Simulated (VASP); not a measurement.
## SbPb3: single point with r2SCAN

The system is SbPb3.

```
CELL_PARAMETERS angstrom
3.50649 0.00000 0.00000
-1.75325 3.03671 0.00000
0.00000 0.00000 11.90896
ATOMIC_POSITIONS crystal
Sb 0.00000 0.00000 0.50000
Pb 0.00000 0.00000 0.00000
Pb 0.66667 0.33333 0.74595
Pb 0.66667 0.33333 0.25405
```

The cell comes from a database or a generator and needn't be the stable form of this composition.

```
Program             : VASP 6.6.1
Task                : single point
Functional          : r2SCAN
Potentials or basis : VASP PAW PBE potentials, release 64 (Sb, Pb_d)
Cutoff              : 520 eV
k mesh              : 8 × 8 × 2
Occupations         : fermi-dirac, width 0.05 eV
Spin                : no spin polarisation
```

```json
{"Pressure": "-1.9 GPa", "Largest force": "0.034 eV/Å", "Band gap on the k mesh": "none (metal or under the smearing width)"}
```

Forces on the atoms (eV/Å):
```
Sb   0.000  0.000  0.000
Pb   0.000  0.000  0.000
Pb   0.000  0.000 -0.034
Pb   0.000  0.000  0.034
```

Stress tensor (GPa, compression positive):
```
-2.10  0.00  0.00
 0.00 -2.10  0.00
 0.00  0.00 -1.64
```

Levels at points of the mesh, in eV from the Fermi level:
```csv
k point,band 20,band 21,band 22,band 23,band 24,band 25,band 26,band 27
"(0.00, 0.00, 0.00)",-4.44,-0.30,0.28,3.99,3.99,6.11,6.33,6.33
"(0.50, 0.00, 0.00)",-4.28,-3.75,-3.21,-2.00,-0.88,1.34,1.38,2.62
"(0.00, 0.00, 0.50)",-3.29,-2.71,3.32,3.78,3.99,3.99,6.27,6.27
"(0.50, 0.00, 0.50)",-4.29,-3.76,-2.92,-2.73,0.16,0.97,1.37,2.36
```

It took 3.1 min on 1 thread of Intel(R) Xeon(R) 6975P-C (Granite Rapids) (shared host), peak memory 0.31 GiB.

Caveat: the PAW data sets were made with another functional, which shifts forces and pressure a little. Spin-orbit coupling is left out, which matters for the levels of Pb, Sb.
